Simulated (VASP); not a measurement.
# HgPt (P4/mmm) in VASP: a series of runs

Runs on HgPt. Level: PBEsol. Tasks: single point.

All numbers are computed with VASP 6.6.1; they aren't measurements. Logs are shortened: lines on timing, memory, paths and dates and some standing lists are left out, and cuts for length are marked.

**1. The cell of the first run**

It takes space group P4/mmm (No. 123, tetragonal). The conventional cell has a = 2.971 Å, b = 2.971 Å, c = 3.882 Å, α = 90.00°, β = 90.00°, γ = 90.00°. Within 3.9 Å of Hg (site symmetry 4/mmm) lie 8 Pt at 2.86 Å and 6 Hg at 2.97 to 3.88 Å. Within 3.9 Å of Pt (site symmetry 4/mmm) lie 8 Hg at 2.86 Å and 6 Pt at 2.97 to 3.88 Å.

**2. Single point, PBEsol (strain +0.000 along x and y, +0.015 along z)**

The input, INCAR:

```
SYSTEM = HgPt
PREC = Accurate
ENCUT = 520
EDIFF = 1E-7
ISMEAR = 0
SIGMA = 0.15
LREAL = .False.
LASPH = .True.
NELM = 80
ALGO = Fast
ISIF = 2
LWAVE = .False.
LCHARG = .False.
GGA = PS
NBANDS = 18
```

The input, KPOINTS:

```
Automatic mesh
0
Gamma
  16 16 12
  0 0 0
```

The input, POSCAR:

```
HgPt
1.0
    2.9710000000      0.0000000000      0.0000000000
    0.0000000000      2.9710000000      0.0000000000
    0.0000000000      0.0000000000      3.8823750000
Hg Pt
1 1
Direct
    0.0000000000      0.0000000000      0.0000000000
    0.5000000000      0.5000000000      0.5000000000
```

Potentials or basis: VASP PAW PBE potentials, release 64 (Hg, Pt).

Run with:

```bash
cat potpaw_PBE.64/Hg/POTCAR potpaw_PBE.64/Pt/POTCAR > POTCAR
mpirun -np 1 vasp_std > vasp.out
```

OUTCAR:

```text
SYSTEM = HgPt
   PREC = Accurate
   ENCUT = 520
   EDIFF = 1E-7
   ISMEAR = 0
   LREAL = .False.
   LASPH = .True.
   NELM = 80
   ISIF = 2
   GGA = PS

 ion  position               nearest neighbor table
   1  0.000  0.000  0.000-   2 2.86   2 2.86   2 2.86   2 2.86   2 2.86   2 2.86   2 2.86   2 2.86

   2  0.500  0.500  0.500-   1 2.86   1 2.86   1 2.86   1 2.86   1 2.86   1 2.86   1 2.86   1 2.86

  LATTYP: Found a simple tetragonal cell.
 ALAT       =     2.9710000000
 C/A-ratio  =     1.3067569842

  Lattice vectors:

 A1 = (   2.9710000000,   0.0000000000,   0.0000000000)
 A2 = (   0.0000000000,   2.9710000000,   0.0000000000)
 A3 = (   0.0000000000,   0.0000000000,   3.8823750000)

Analysis of symmetry for initial positions (statically):
=====================================================================
 Subroutine PRICEL returns:
 Original cell was already a primitive cell.

 Routine SETGRP: Setting up the symmetry group for a
 simple tetragonal supercell.

 Subroutine GETGRP returns: Found 16 space group operations
 (whereof 16 operations were pure point group operations)
 out of a pool of 16 trial point group operations.

The static configuration has the point symmetry D_4h.

Analysis of symmetry for dynamics (positions and initial velocities):
=====================================================================
 Subroutine PRICEL returns:
 Original cell was already a primitive cell.

 Routine SETGRP: Setting up the symmetry group for a
 simple tetragonal supercell.

 Subroutine GETGRP returns: Found 16 space group operations
 (whereof 16 operations were pure point group operations)
 out of a pool of 16 trial point group operations.

The dynamic configuration has the point symmetry D_4h.

 Subroutine INISYM returns: Found 16 space group operations
 (whereof 16 operations are pure point group operations),
 and found     1 'primitive' translations

----------------------------------------------------------------------------------------

                                     Primitive cell

  volume of cell :      34.2691

  direct lattice vectors                    reciprocal lattice vectors
     2.971000000  0.000000000  0.000000000     0.336587008  0.000000000  0.000000000
     0.000000000  2.971000000  0.000000000     0.000000000  0.336587008  0.000000000
     0.000000000  0.000000000  3.882375000     0.000000000  0.000000000  0.257574294

  length of vectors
     2.971000000  2.971000000  3.882375000     0.336587008  0.336587008  0.257574294

  position of ions in fractional coordinates (direct lattice)
     0.000000000  0.000000000  0.000000000
     0.500000000  0.500000000  0.500000000

  ion indices of the primitive-cell ions
   primitive index   ion index
                 1           1
                 2           2

----------------------------------------------------------------------------------------

 KPOINTS: Automatic mesh

Automatic generation of k-mesh.
 Grid dimensions read from file:
 generate k-points for:   16   16   12

 Generating k-lattice:

  Cartesian coordinates                     Fractional coordinates (reciprocal lattice)
     0.021036688  0.000000000  0.000000000     0.062500000  0.000000000  0.000000000
     0.000000000  0.021036688  0.000000000     0.000000000  0.062500000  0.000000000
     0.000000000  0.000000000  0.021464525     0.000000000  0.000000000  0.083333333

  Length of vectors
     0.021036688  0.021036688  0.021464525

  Shift w.r.t. Gamma in fractional coordinates (k-lattice)
     0.000000000  0.000000000  0.000000000

 Subroutine IBZKPT returns following result:
 ===========================================

 Found    315 irreducible k-points:

 Following reciprocal coordinates:
            Coordinates               Weight
  0.000000  0.000000  0.000000      1.000000
  0.062500  0.000000  0.000000      4.000000
  0.125000  0.000000  0.000000      4.000000
  0.187500  0.000000  0.000000      4.000000
  0.250000  0.000000  0.000000      4.000000
  0.312500  0.000000  0.000000      4.000000
[... 16 lines left out ...]
  0.437500  0.125000  0.000000      8.000000
  0.500000  0.125000  0.000000      4.000000
 [... further k-points ...]
   k-points           NKPTS =    315   k-points in BZ     NKDIM =    315   number of bands    NBANDS=     18
   number of dos      NEDOS =    301   number of ions     NIONS =      2
   total plane-waves  NPLWV =  17280
   dimension x,y,z NGX =    24 NGY =   24 NGZ =   30
   dimension x,y,z NGXF=    48 NGYF=   48 NGZF=   60
   ions per type =               1   1
   NGX,Y,Z   is equivalent  to a cutoff of  13.43, 13.43, 12.85 a.u.
   NGXF,Y,Z  is equivalent  to a cutoff of  26.86, 26.86, 25.69 a.u.
 SYSTEM =  HgPt
   PREC   = accura    normal or accurate (medium, high low for compatibility)
   ISTART =      0    job   : 0-new  1-cont  2-samecut
   ICHARG =      2    charge: 1-file 2-atom 10-const
   ISPIN  =      1    spin polarized calculation?
   LNONCOLLINEAR =      F non collinear calculations
   LSORBIT =      F    spin-orbit coupling
   LASPH  =      T    aspherical Exc in radial PAW
   ENCUT  =  520.0 eV  38.22 Ry    6.18 a.u.   5.52  5.52  7.22*2*pi/ulx,y,z
   NELM   =     80;   NELMIN=  2; NELMDL= -5     # of ELM steps
   EDIFF  = 0.1E-06   stopping-criterion for ELM
   LREAL  =      F    real-space projection
   EDIFFG = 0.1E-05   stopping-criterion for IOM
   NSW    =      0    number of steps for IOM
   IBRION =     -1    ionic relax: 0-MD 1-quasi-New 2-CG
   NFREE  =      0    steps in history (QN), initial steepest desc. (CG)
   ISIF   =      2    stress and relaxation
   ISYM   =      2    0-nonsym 1-usesym 2-fastsym
   POTIM  = 0.5000    time-step for ionic-motion
   TEBEG  =    0.0;   TEEND  =   0.0 temperature during run
   PSTRESS=    0.0 pullay stress
   NELECT =      22.0000    total number of electrons
   NUPDOWN=      -1.0000    fix difference up-down
   EMIN   =  10.00;   EMAX   =-10.00  energy-range for DOS
   EFERMI =   0.00;   METHOD = LEGACY
   ISMEAR =     0;   SIGMA  =   0.15  broadening in eV -4-tet -1-fermi 0-gaus
   EFERMI_NEDOS =   21; number of points for ismear=-14 and -15
   IALGO  =     68    algorithm
   IMIX   =      4    mixing-type and parameters
     AMIX     =   0.40;   BMIX     =  1.00
     AMIX_MAG =   1.60;   BMIX_MAG =  1.00
  volume/ion in A,a.u.               =      17.13       115.63
  Fermi-wavevector in a.u.,A,eV,Ry     =   1.412260  2.668785 27.136542  1.994480
  Thomas-Fermi vector in A             =   2.534027
   LORBIT       =      0    0 simple, 1 ext, 2 COOP (PROOUT), +10 PAW based schemes
   GGA     = PS    functional components
   LHFCALC =     F    Hartree Fock is set to
   AEXX    =    0.0000 exact exchange contribution
   IVDW    =     0    specifies the selected vdW correction
   LEPSILON=     F    determine dielectric tensor
   LRPA    =     F    only Hartree local field effects (RPA)
 non-spin polarized calculation
 RMM-DIIS sequential band-by-band and
 Gauss-broadening in eV      SIGMA  =   0.15
  energy-cutoff  :      520.00
  volume of cell :       34.27
 maximum number of plane-waves:       950
 NGX is ok and might be reduce to    24
   NGX = 11   NGY = 11   NGZ = 15

 number of electron      21.9999996 magnetization

 Free energy of the ion-electron system (eV)
  ---------------------------------------------------
  ext. energy  EPLUGINS =         0.00000000
  ---------------------------------------------------
  free energy    TOTEN  =        -7.53729621 eV

  energy without entropy =       -7.53046396  energy(sigma->0) =       -7.53388009

 E-fermi :   7.0992     XC(G=0): -12.8620

 val. band max:        7.0954419763   @ k =   0.3125   0.3125   0.4167
 cond. band min:       7.1067426593   @ k =   0.3125   0.1250   0.4167
 fundamental gap:      0.0113006830
 Fermi energy:         7.0992200463

 k-point     1 :       0.0000    0.0000    0.0000
  band No.  band energies     occupation
      1      -3.4519      2.00000
      2      -1.6062      2.00000
      3      -1.4005      2.00000
      4       0.1115      2.00000
      5       0.1115      2.00000
      6       0.7528      2.00000
[... 10 lines left out ...]
     17      22.8452      0.00000
     18      25.1133      0.00000

 k-point     2 :       0.0625    0.0000    0.0000
  band No.  band energies     occupation
      1      -3.3654      2.00000
      2      -1.5676      2.00000
      3      -1.3602      2.00000
      4       0.0795      2.00000
      5       0.1257      2.00000
      6       0.7245      2.00000
[... 10 lines left out ...]
     17      23.1223      0.00000
     18      24.6206      0.00000

 k-point     3 :       0.1250    0.0000    0.0000
  band No.  band energies     occupation
      1      -3.1119      2.00000
      2      -1.4679      2.00000
      3      -1.2288      2.00000
      4      -0.0106      2.00000
      5       0.1664      2.00000
      6       0.6449      2.00000
[... 10 lines left out ...]
     17      23.2120      0.00000
     18      24.0023      0.00000

 k-point     4 :       0.1875    0.0000    0.0000
  band No.  band energies     occupation
      1      -2.7135      2.00000
      2      -1.3310      2.00000
      3      -0.9957      2.00000
      4      -0.1423      2.00000
      5       0.2288      2.00000
      6       0.5283      2.00000
[... 375 lines left out ...]
      4      -0.3177      2.00000
      5       0.1350      2.00000
      6       0.8399      2.00000
[... 10 lines left out ...]
     17      20.1497      0.00000
     18      22.1699      0.00000

 k-point    23 :       0.4375    0.1250    0.0000
  band No.  band energies     occupation
      1      -0.9476      2.00000
      2      -0.7161      2.00000
      3      -0.4976      2.00000
      4      -0.3557      2.00000
      5       0.1325      2.00000
      6       1.5028      2.00000
[... 10 lines left out ...]
     17      19.3153      0.00000
     18      21.3035      0.00000

 k-point    24 :       0.5000    0.1250    0.0000
  band No.  band energies     occupation
      1      -0.8835      2.00000
      2      -0.7446      2.00000
      3      -0.4731      2.00000
      4      -0.3591      2.00000
      5       0.1310      2.00000
      6       1.8875      2.00000
[... 10 lines left out ...]
     17      19.7651      0.00000
     18      20.8217      0.00000

 [... further k-points ...]

------------------------ aborting loop because EDIFF is reached ----------------------------------------

  FORCE on cell =-STRESS in cart. coord.  units (eV):
  Direction    XX          YY          ZZ          XY          YZ          ZX
  --------------------------------------------------------------------------------------
  -------------------------------------------------------------------------------------
  Total        0.2895687      0.2895687      0.3230239      0.0000000      0.0000000      0.0000000
  in kB       13.5381522     13.5381522     15.1022767      0.0000000      0.0000000      0.0000000
  external PRESSURE =      14.0595271 kB  Pullay stress =       0.0000000 kB

 VOLUME and BASIS-vectors are now :
 -----------------------------------------------------------------------------
  energy-cutoff  :      520.00
  volume of cell :       34.27
      direct lattice vectors                 reciprocal lattice vectors
     2.971000000  0.000000000  0.000000000     0.336587008  0.000000000  0.000000000
     0.000000000  2.971000000  0.000000000     0.000000000  0.336587008  0.000000000
     0.000000000  0.000000000  3.882375000     0.000000000  0.000000000  0.257574294

 POSITION                                       TOTAL-FORCE (eV/Angst)
 -----------------------------------------------------------------------------------
      0.00000      0.00000      0.00000         0.000000      0.000000      0.000000
      1.48550      1.48550      1.94119         0.000000      0.000000      0.000000
 -----------------------------------------------------------------------------------
    total drift:                                0.000000      0.000000     -0.000000

  FREE ENERGIE OF THE ION-ELECTRON SYSTEM (eV)
  ---------------------------------------------------
  free  energy   TOTEN  =        -7.5372962089 eV

  energy  without entropy=       -7.5304639649  energy(sigma->0) =       -7.53388009
```

Wall time 53 s (1 thread of Intel Xeon 6975P-C (Granite Rapids), shared host); peak memory 0.31 GiB.

What came out:

```
Free energy            : -7.5373 eV
Pressure               : 1.4 GPa
Band gap on the k mesh : zero (bands 11 and 12 overlap by 3.88 eV)
```

Stress tensor (GPa, compression positive):
```
1.35 0.00 0.00
0.00 1.35 0.00
0.00 0.00 1.51
```

Levels at points of the mesh, in eV from the Fermi level:
| k point | band 8 | band 9 | band 10 | band 11 | band 12 | band 13 | band 14 | band 15 |
| --- | --- | --- | --- | --- | --- | --- | --- | --- |
| (0.00, 0.00, 0.00) | -3.01 | -1.15 | -1.15 | -0.85 | 1.37 | 6.39 | 8.51 | 8.51 |
| (0.50, 0.00, 0.00) | -3.80 | -3.45 | -2.32 | -1.66 | 0.85 | 8.51 | 9.59 | 9.98 |
| (0.50, 0.50, 0.00) | -1.54 | -1.42 | -0.09 | -0.09 | 0.03 | 4.00 | 5.30 | 9.23 |
| (0.00, 0.00, 0.50) | -4.36 | -2.39 | -2.15 | -2.15 | -1.00 | 13.57 | 13.57 | 14.21 |
| (0.50, 0.00, 0.50) | -1.89 | -1.54 | -1.21 | -1.15 | -1.05 | 2.56 | 3.09 | 13.50 |
| (0.50, 0.50, 0.50) | -4.38 | -1.67 | 0.03 | 1.71 | 5.15 | 5.91 | 5.91 | 5.95 |

Caveat: the cell differs from its parent crystal (strain +0.000 along x and y, +0.015 along z); the PAW data sets were made with another functional, which shifts forces and pressure a little; spin-orbit coupling is left out, which moves the levels of the heavy elements.

**3. Single point, PBEsol (strain +0.015 along x and y, -0.015 along z)**

The input, INCAR:

```
SYSTEM = HgPt
PREC     = Accurate       ! precision mode
ENCUT    = 520            ! plane-wave cutoff, eV
EDIFF    = 1E-6           ! SCF threshold, eV
ISMEAR   = 0              ! smearing method
SIGMA    = 0.15           ! smearing width, eV
LREAL    = .FALSE.        ! projectors in reciprocal space
LASPH    = .TRUE.         ! aspherical terms in the spheres
NELM     = 80             ! most SCF steps
ALGO     = Fast           ! electronic algorithm
ISIF     = 2              ! what is computed and relaxed
LWAVE    = .FALSE.        ! write WAVECAR
LCHARG   = .FALSE.        ! write CHGCAR
GGA      = PS             ! functional
NBANDS   = 18             ! bands
```

The input, KPOINTS:

```
Automatic mesh
0
G
  16 16 12
  0 0 0
```

The input, POSCAR:

```
HgPt
1.0
    3.0155650000      0.0000000000      0.0000000000
    0.0000000000      3.0155650000      0.0000000000
    0.0000000000      0.0000000000      3.7676250000
Hg Pt
1 1
Direct
    0.0000000000      0.0000000000      0.0000000000
    0.5000000000      0.5000000000      0.5000000000
```

Potentials or basis: VASP PAW PBE potentials, release 64 (Hg, Pt).

Run with:

```bash
cat potpaw_PBE.64/Hg/POTCAR potpaw_PBE.64/Pt/POTCAR > POTCAR
mpirun -np 1 vasp_std > vasp.out
```

It took 42 s on 1 thread of Intel Xeon 6975P-C (Granite Rapids), shared host; peak memory 0.31 GiB.

It converged, with:

| Item | Value |
| --- | --- |
| Free energy | -7.5282 eV |
| Pressure | 1.6 GPa |
| Band gap on the k mesh | zero (bands 11 and 12 overlap by 3.83 eV) |

Stress tensor (GPa, compression positive):
```
0.67 0.00 0.00
0.00 0.67 0.00
0.00 0.00 3.31
```

Levels at points of the mesh, in eV from the Fermi level:
```tsv
k point	band 7	band 8	band 9	band 10	band 11	band 12	band 13	band 14	band 15	band 16
(0.00, 0.00, 0.00)	-3.82	-2.95	-1.25	-1.25	-1.04	1.91	6.99	7.94	7.94	14.71
(0.50, 0.00, 0.00)	-3.92	-3.85	-3.73	-2.51	-1.81	0.54	9.05	10.14	10.38	10.85
(0.50, 0.50, 0.00)	-1.60	-1.53	-1.53	-0.38	-0.38	-0.25	3.82	4.82	9.53	10.25
(0.00, 0.00, 0.50)	-6.10	-4.36	-2.36	-2.36	-2.19	-1.24	13.40	13.40	13.75	13.93
(0.50, 0.00, 0.50)	-3.42	-1.87	-1.58	-1.32	-1.24	-1.12	2.64	2.92	13.20	13.46
(0.50, 0.50, 0.50)	-4.51	-4.51	-1.62	-0.24	1.38	4.69	5.84	5.84	6.11	6.11
```

Caveat: the cell differs from its parent crystal (strain +0.015 along x and y, -0.015 along z); the PAW data sets were made with another functional, which shifts forces and pressure a little; spin-orbit coupling is left out, which moves the levels of the heavy elements.

(Continued in part 2 of 2.)
